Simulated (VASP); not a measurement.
# InBi (P4/nmm) in VASP: single point with PBEsol

Aim: the single point of InBi with PBEsol.

All numbers are computed with VASP 6.6.1; they aren't measurements. Logs are shortened: lines on timing, memory, paths and dates and some standing lists are left out, and cuts for length are marked.

## 1. The cell of the first run

The structure is tetragonal, space group P4/nmm (No. 129). The conventional cell has a = 4.991 Å, b = 4.991 Å, c = 4.776 Å, α = 90.00°, β = 90.00°, γ = 90.00°. In (site symmetry -4m2) has 8 Bi at 3.14 to 3.80 Å and 4 In at 3.53 Å within 4.1 Å. Within 4.1 Å of Bi (site symmetry 4mm) lie 8 In at 3.14 to 3.80 Å and 4 Bi at 3.66 Å.

## 2. Single point, PBEsol

INCAR reads:

```
ALGO = Normal
EDIFF = 1E-6
ENCUT = 500
GGA = PS
GGA_COMPAT = F
ISIF = 2
ISMEAR = 0
LASPH = T
LCHARG = T
LELF = T
LREAL = F
LVHAR = T
LWAVE = F
NBANDS = 36
NELM = 120
PREC = Accurate
SIGMA = 0.1
```

KPOINTS reads:

```
k-points
0
Gamma
  8 8 10
```

POSCAR reads:

```
InBi
1.0
    4.9910000000      0.0000000000      0.0000000000
    0.0000000000      4.9910000000      0.0000000000
    0.0000000000      0.0000000000      4.7760000000
In Bi
2 2
Direct
    0.0000000000      0.0000000000      0.0000000000
    0.5000000000      0.5000000000      0.0000000000
    0.0000000000      0.5000000000      0.4000548394
    0.5000000000      0.0000000000      0.5999451606
```

Potentials or basis: VASP PAW PBE potentials, release 64 (In_d, Bi_d).

On the command line:

```bash
> cat potpaw_PBE.64/In_d/POTCAR potpaw_PBE.64/Bi_d/POTCAR > POTCAR
> mpirun -np 1 vasp_std > vasp.out
```

OUTCAR:

```text
EDIFF = 1E-6
   ENCUT = 500
   GGA = PS
   ISIF = 2
   ISMEAR = 0
   LASPH = T
   LREAL = F
   NELM = 120
   PREC = Accurate

 ion  position               nearest neighbor table
   1  0.000  0.000  0.000-   3 3.14   4 3.14   3 3.14   4 3.14   2 3.53   2 3.53   2 3.53   2 3.53
                             4 3.80   4 3.80   3 3.80   3 3.80
   2  0.500  0.500  0.000-   3 3.14   4 3.14   4 3.14   3 3.14   1 3.53   1 3.53   1 3.53   1 3.53
                             4 3.80   4 3.80   3 3.80   3 3.80
   3  0.000  0.500  0.400-   1 3.14   2 3.14   1 3.14   2 3.14   4 3.66   4 3.66   4 3.66   4 3.66
                             2 3.80   1 3.80   2 3.80   1 3.80
   4  0.500  0.000  0.600-   1 3.14   2 3.14   2 3.14   1 3.14   3 3.66   3 3.66   3 3.66   3 3.66
                             1 3.80   2 3.80   1 3.80   2 3.80

  LATTYP: Found a simple tetragonal cell.
 ALAT       =     4.9910000000
 C/A-ratio  =     0.9569224604

  Lattice vectors:

 A1 = (   4.9910000000,   0.0000000000,   0.0000000000)
 A2 = (   0.0000000000,   4.9910000000,   0.0000000000)
 A3 = (   0.0000000000,   0.0000000000,   4.7760000000)

Analysis of symmetry for initial positions (statically):
=====================================================================
 Subroutine PRICEL returns:
 Original cell was already a primitive cell.

 Routine SETGRP: Setting up the symmetry group for a
 simple tetragonal supercell.

 Subroutine GETGRP returns: Found 16 space group operations
 (whereof  8 operations were pure point group operations)
 out of a pool of 16 trial point group operations.

The static configuration has the point symmetry D_2d.
 The point group associated with its full space group is D_4h.

Analysis of symmetry for dynamics (positions and initial velocities):
=====================================================================
 Subroutine PRICEL returns:
 Original cell was already a primitive cell.

 Routine SETGRP: Setting up the symmetry group for a
 simple tetragonal supercell.

 Subroutine GETGRP returns: Found 16 space group operations
 (whereof  8 operations were pure point group operations)
 out of a pool of 16 trial point group operations.

The dynamic configuration has the point symmetry D_2d.
 The point group associated with its full space group is D_4h.

 Subroutine INISYM returns: Found 16 space group operations
 (whereof  8 operations are pure point group operations),
 and found     1 'primitive' translations

----------------------------------------------------------------------------------------

                                     Primitive cell

  volume of cell :     118.9705

  direct lattice vectors                    reciprocal lattice vectors
     4.991000000  0.000000000  0.000000000     0.200360649  0.000000000  0.000000000
     0.000000000  4.991000000  0.000000000     0.000000000  0.200360649  0.000000000
     0.000000000  0.000000000  4.776000000     0.000000000  0.000000000  0.209380235

  length of vectors
     4.991000000  4.991000000  4.776000000     0.200360649  0.200360649  0.209380235

  position of ions in fractional coordinates (direct lattice)
     0.000000000  0.000000000  0.000000000
     0.500000000  0.500000000  0.000000000
     0.000000000  0.500000000  0.400054839
     0.500000000  0.000000000  0.599945161

  ion indices of the primitive-cell ions
   primitive index   ion index
                 1           1
                 2           2
                 3           3
                 4           4

----------------------------------------------------------------------------------------

 KPOINTS: k-points

Automatic generation of k-mesh.
 Grid dimensions read from file:
 generate k-points for:    8    8   10

 Generating k-lattice:

  Cartesian coordinates                     Fractional coordinates (reciprocal lattice)
     0.025045081  0.000000000  0.000000000     0.125000000  0.000000000  0.000000000
     0.000000000  0.025045081  0.000000000     0.000000000  0.125000000  0.000000000
     0.000000000  0.000000000  0.020938023     0.000000000  0.000000000  0.100000000

  Length of vectors
     0.025045081  0.025045081  0.020938023

  Shift w.r.t. Gamma in fractional coordinates (k-lattice)
     0.000000000  0.000000000  0.000000000

 Subroutine IBZKPT returns following result:
 ===========================================

 Found     90 irreducible k-points:

 Following reciprocal coordinates:
            Coordinates               Weight
  0.000000  0.000000  0.000000      1.000000
  0.125000  0.000000  0.000000      4.000000
  0.250000  0.000000  0.000000      4.000000
  0.375000  0.000000  0.000000      4.000000
  0.500000  0.000000  0.000000      2.000000
  0.125000  0.125000  0.000000      4.000000
[... 16 lines left out ...]
  0.375000  0.125000  0.100000     16.000000
  0.500000  0.125000  0.100000      8.000000
 [... further k-points ...]
   k-points           NKPTS =     90   k-points in BZ     NKDIM =     90   number of bands    NBANDS=     36
   number of dos      NEDOS =    301   number of ions     NIONS =      4
   total plane-waves  NPLWV =  46656
   dimension x,y,z NGX =    36 NGY =   36 NGZ =   36
   dimension x,y,z NGXF=    72 NGYF=   72 NGZF=   72
   ions per type =               2   2
   NGX,Y,Z   is equivalent  to a cutoff of  11.99, 11.99, 12.53 a.u.
   NGXF,Y,Z  is equivalent  to a cutoff of  23.98, 23.98, 25.06 a.u.
 SYSTEM =  unknown system
   PREC   = accura    normal or accurate (medium, high low for compatibility)
   ISTART =      0    job   : 0-new  1-cont  2-samecut
   ICHARG =      2    charge: 1-file 2-atom 10-const
   ISPIN  =      1    spin polarized calculation?
   LNONCOLLINEAR =      F non collinear calculations
   LSORBIT =      F    spin-orbit coupling
   LASPH  =      T    aspherical Exc in radial PAW
   ENCUT  =  500.0 eV  36.75 Ry    6.06 a.u.   9.10  9.10  8.71*2*pi/ulx,y,z
   NELM   =    120;   NELMIN=  2; NELMDL= -5     # of ELM steps
   EDIFF  = 0.1E-05   stopping-criterion for ELM
   LREAL  =      F    real-space projection
   EDIFFG = 0.1E-04   stopping-criterion for IOM
   NSW    =      0    number of steps for IOM
   IBRION =     -1    ionic relax: 0-MD 1-quasi-New 2-CG
   NFREE  =      0    steps in history (QN), initial steepest desc. (CG)
   ISIF   =      2    stress and relaxation
   ISYM   =      2    0-nonsym 1-usesym 2-fastsym
   POTIM  = 0.5000    time-step for ionic-motion
   TEBEG  =    0.0;   TEEND  =   0.0 temperature during run
   PSTRESS=    0.0 pullay stress
   NELECT =      56.0000    total number of electrons
   NUPDOWN=      -1.0000    fix difference up-down
   EMIN   =  10.00;   EMAX   =-10.00  energy-range for DOS
   EFERMI =   0.00;   METHOD = LEGACY
   ISMEAR =     0;   SIGMA  =   0.10  broadening in eV -4-tet -1-fermi 0-gaus
   EFERMI_NEDOS =   21; number of points for ismear=-14 and -15
   IALGO  =     38    algorithm
   IMIX   =      4    mixing-type and parameters
     AMIX     =   0.40;   BMIX     =  1.00
     AMIX_MAG =   1.60;   BMIX_MAG =  1.00
  volume/ion in A,a.u.               =      29.74       200.71
  Fermi-wavevector in a.u.,A,eV,Ry     =   1.273477  2.406522 22.065154  1.621743
  Thomas-Fermi vector in A             =   2.406298
   LORBIT       =      0    0 simple, 1 ext, 2 COOP (PROOUT), +10 PAW based schemes
   GGA     = PS    functional components
   LHFCALC =     F    Hartree Fock is set to
   AEXX    =    0.0000 exact exchange contribution
   IVDW    =     0    specifies the selected vdW correction
   LEPSILON=     F    determine dielectric tensor
   LRPA    =     F    only Hartree local field effects (RPA)
 non-spin polarized calculation
 Gauss-broadening in eV      SIGMA  =   0.10
  energy-cutoff  :      500.00
  volume of cell :      118.97
 maximum number of plane-waves:      3040
   NGX = 19   NGY = 19   NGZ = 17

 number of electron      55.9999994 magnetization

 Free energy of the ion-electron system (eV)
  ---------------------------------------------------
  ext. energy  EPLUGINS =         0.00000000
  ---------------------------------------------------
  free energy    TOTEN  =       -14.61074575 eV

  energy without entropy =      -14.60440816  energy(sigma->0) =      -14.60757695

 E-fermi :   6.9304     XC(G=0): -10.1907

 val. band max:        6.9253893621   @ k =   0.2500   0.0000   0.2000
 cond. band min:       6.9330337610   @ k =   0.1250   0.0000   0.3000
 fundamental gap:      0.0076443988
 Fermi energy:         6.9303758383

 k-point     1 :       0.0000    0.0000    0.0000
  band No.  band energies     occupation
      1     -15.6505      2.00000
      2     -15.6296      2.00000
      3     -15.5855      2.00000
      4     -15.5855      2.00000
      5     -15.5819      2.00000
      6     -15.5817      2.00000
[... 28 lines left out ...]
     35      12.7681      0.00000
     36      13.1176      0.00000

 k-point     2 :       0.1250    0.0000    0.0000
  band No.  band energies     occupation
      1     -15.6477      2.00000
      2     -15.6272      2.00000
      3     -15.5915      2.00000
      4     -15.5840      2.00000
      5     -15.5839      2.00000
      6     -15.5837      2.00000
[... 28 lines left out ...]
     35      12.6565      0.00000
     36      12.7691      0.00000

 k-point     3 :       0.2500    0.0000    0.0000
  band No.  band energies     occupation
      1     -15.6397      2.00000
      2     -15.6207      2.00000
      3     -15.5970      2.00000
      4     -15.5906      2.00000
      5     -15.5889      2.00000
      6     -15.5804      2.00000
[... 28 lines left out ...]
     35      12.5930      0.00000
     36      13.1291      0.00000
[... 742 lines left out ...]
 k-point    23 :       0.3750    0.1250    0.1000
  band No.  band energies     occupation
      1     -15.6259      2.00000
      2     -15.6104      2.00000
      3     -15.6042      2.00000
      4     -15.5988      2.00000
      5     -15.5890      2.00000
      6     -15.5878      2.00000
[... 28 lines left out ...]
     35      12.1571      0.00000
     36      13.1223      0.00000

 k-point    24 :       0.5000    0.1250    0.1000
  band No.  band energies     occupation
      1     -15.6143      2.00000
      2     -15.6143      2.00000
      3     -15.6020      2.00000
      4     -15.6020      2.00000
      5     -15.5922      2.00000
      6     -15.5922      2.00000
[... 28 lines left out ...]
     35      12.1019      0.00000
     36      12.1019      0.00000

 [... further k-points ...]

------------------------ aborting loop because EDIFF is reached ----------------------------------------

  FORCE on cell =-STRESS in cart. coord.  units (eV):
  Direction    XX          YY          ZZ          XY          YZ          ZX
  --------------------------------------------------------------------------------------
  -------------------------------------------------------------------------------------
  Total       -1.0501901     -1.0501901     -0.2459644      0.0000000      0.0000000      0.0000000
  in kB      -14.1429181    -14.1429181     -3.3124051      0.0000000      0.0000000      0.0000000
  external PRESSURE =     -10.5327471 kB  Pullay stress =       0.0000000 kB

 VOLUME and BASIS-vectors are now :
 -----------------------------------------------------------------------------
  energy-cutoff  :      500.00
  volume of cell :      118.97
      direct lattice vectors                 reciprocal lattice vectors
     4.991000000  0.000000000  0.000000000     0.200360649  0.000000000  0.000000000
     0.000000000  4.991000000  0.000000000     0.000000000  0.200360649  0.000000000
     0.000000000  0.000000000  4.776000000     0.000000000  0.000000000  0.209380235

 POSITION                                       TOTAL-FORCE (eV/Angst)
 -----------------------------------------------------------------------------------
      0.00000      0.00000      0.00000         0.000000     -0.000000     -0.000000
      2.49550      2.49550      0.00000         0.000000      0.000000     -0.000000
      0.00000      2.49550      1.91066         0.000000     -0.000000      0.004998
      2.49550      0.00000      2.86534         0.000000      0.000000     -0.004998
 -----------------------------------------------------------------------------------
    total drift:                                0.000000      0.000000      0.000000

  FREE ENERGIE OF THE ION-ELECTRON SYSTEM (eV)
  ---------------------------------------------------
  free  energy   TOTEN  =       -14.6107457479 eV

  energy  without entropy=      -14.6044081602  energy(sigma->0) =      -14.60757695
```

Run time: 3.4 min. Hardware: 1 thread of Intel Xeon 8481C, shared host; peak memory 0.41 GiB.

Results:

| Quantity | Value |
| --- | --- |
| Free energy | -14.6107 eV |
| Pressure | -1.1 GPa |
| Largest force | 0.005 eV/Å |
| Band gap on the k mesh | zero (bands 28 and 29 overlap by 1.77 eV) |

Forces on the atoms (eV/Å):
```
In   0.000  0.000  0.000
In   0.000  0.000  0.000
Bi   0.000  0.000  0.005
Bi   0.000  0.000 -0.005
```

Levels at points of the mesh, in eV from the Fermi level:
```csv
k point,band 24,band 25,band 26,band 27,band 28,band 29,band 30,band 31,band 32,band 33
"(0.00, 0.00, 0.00)",-3.39,-3.39,-2.81,-2.08,0.77,1.05,1.05,3.31,3.31,3.57
"(0.50, 0.00, 0.00)",-4.64,-1.74,-1.74,-1.67,-1.67,1.31,1.31,2.80,2.80,4.69
"(0.50, 0.50, 0.00)",-6.28,-0.92,-0.92,0.40,0.40,0.73,0.73,0.76,0.76,4.88
"(0.00, 0.00, 0.50)",-2.29,-1.92,-1.92,-1.10,-1.10,-1.00,0.90,2.77,3.44,3.44
"(0.50, 0.00, 0.50)",-5.94,-1.30,-1.30,-0.84,-0.84,-0.08,-0.08,1.82,1.82,5.57
"(0.50, 0.50, 0.50)",-4.82,-4.16,-4.16,-3.70,-3.70,4.10,4.10,5.89,5.89,6.77
```

Caveat: the PAW data sets were made with another functional, which shifts forces and pressure a little; spin-orbit coupling is left out, which moves the levels of the heavy elements.
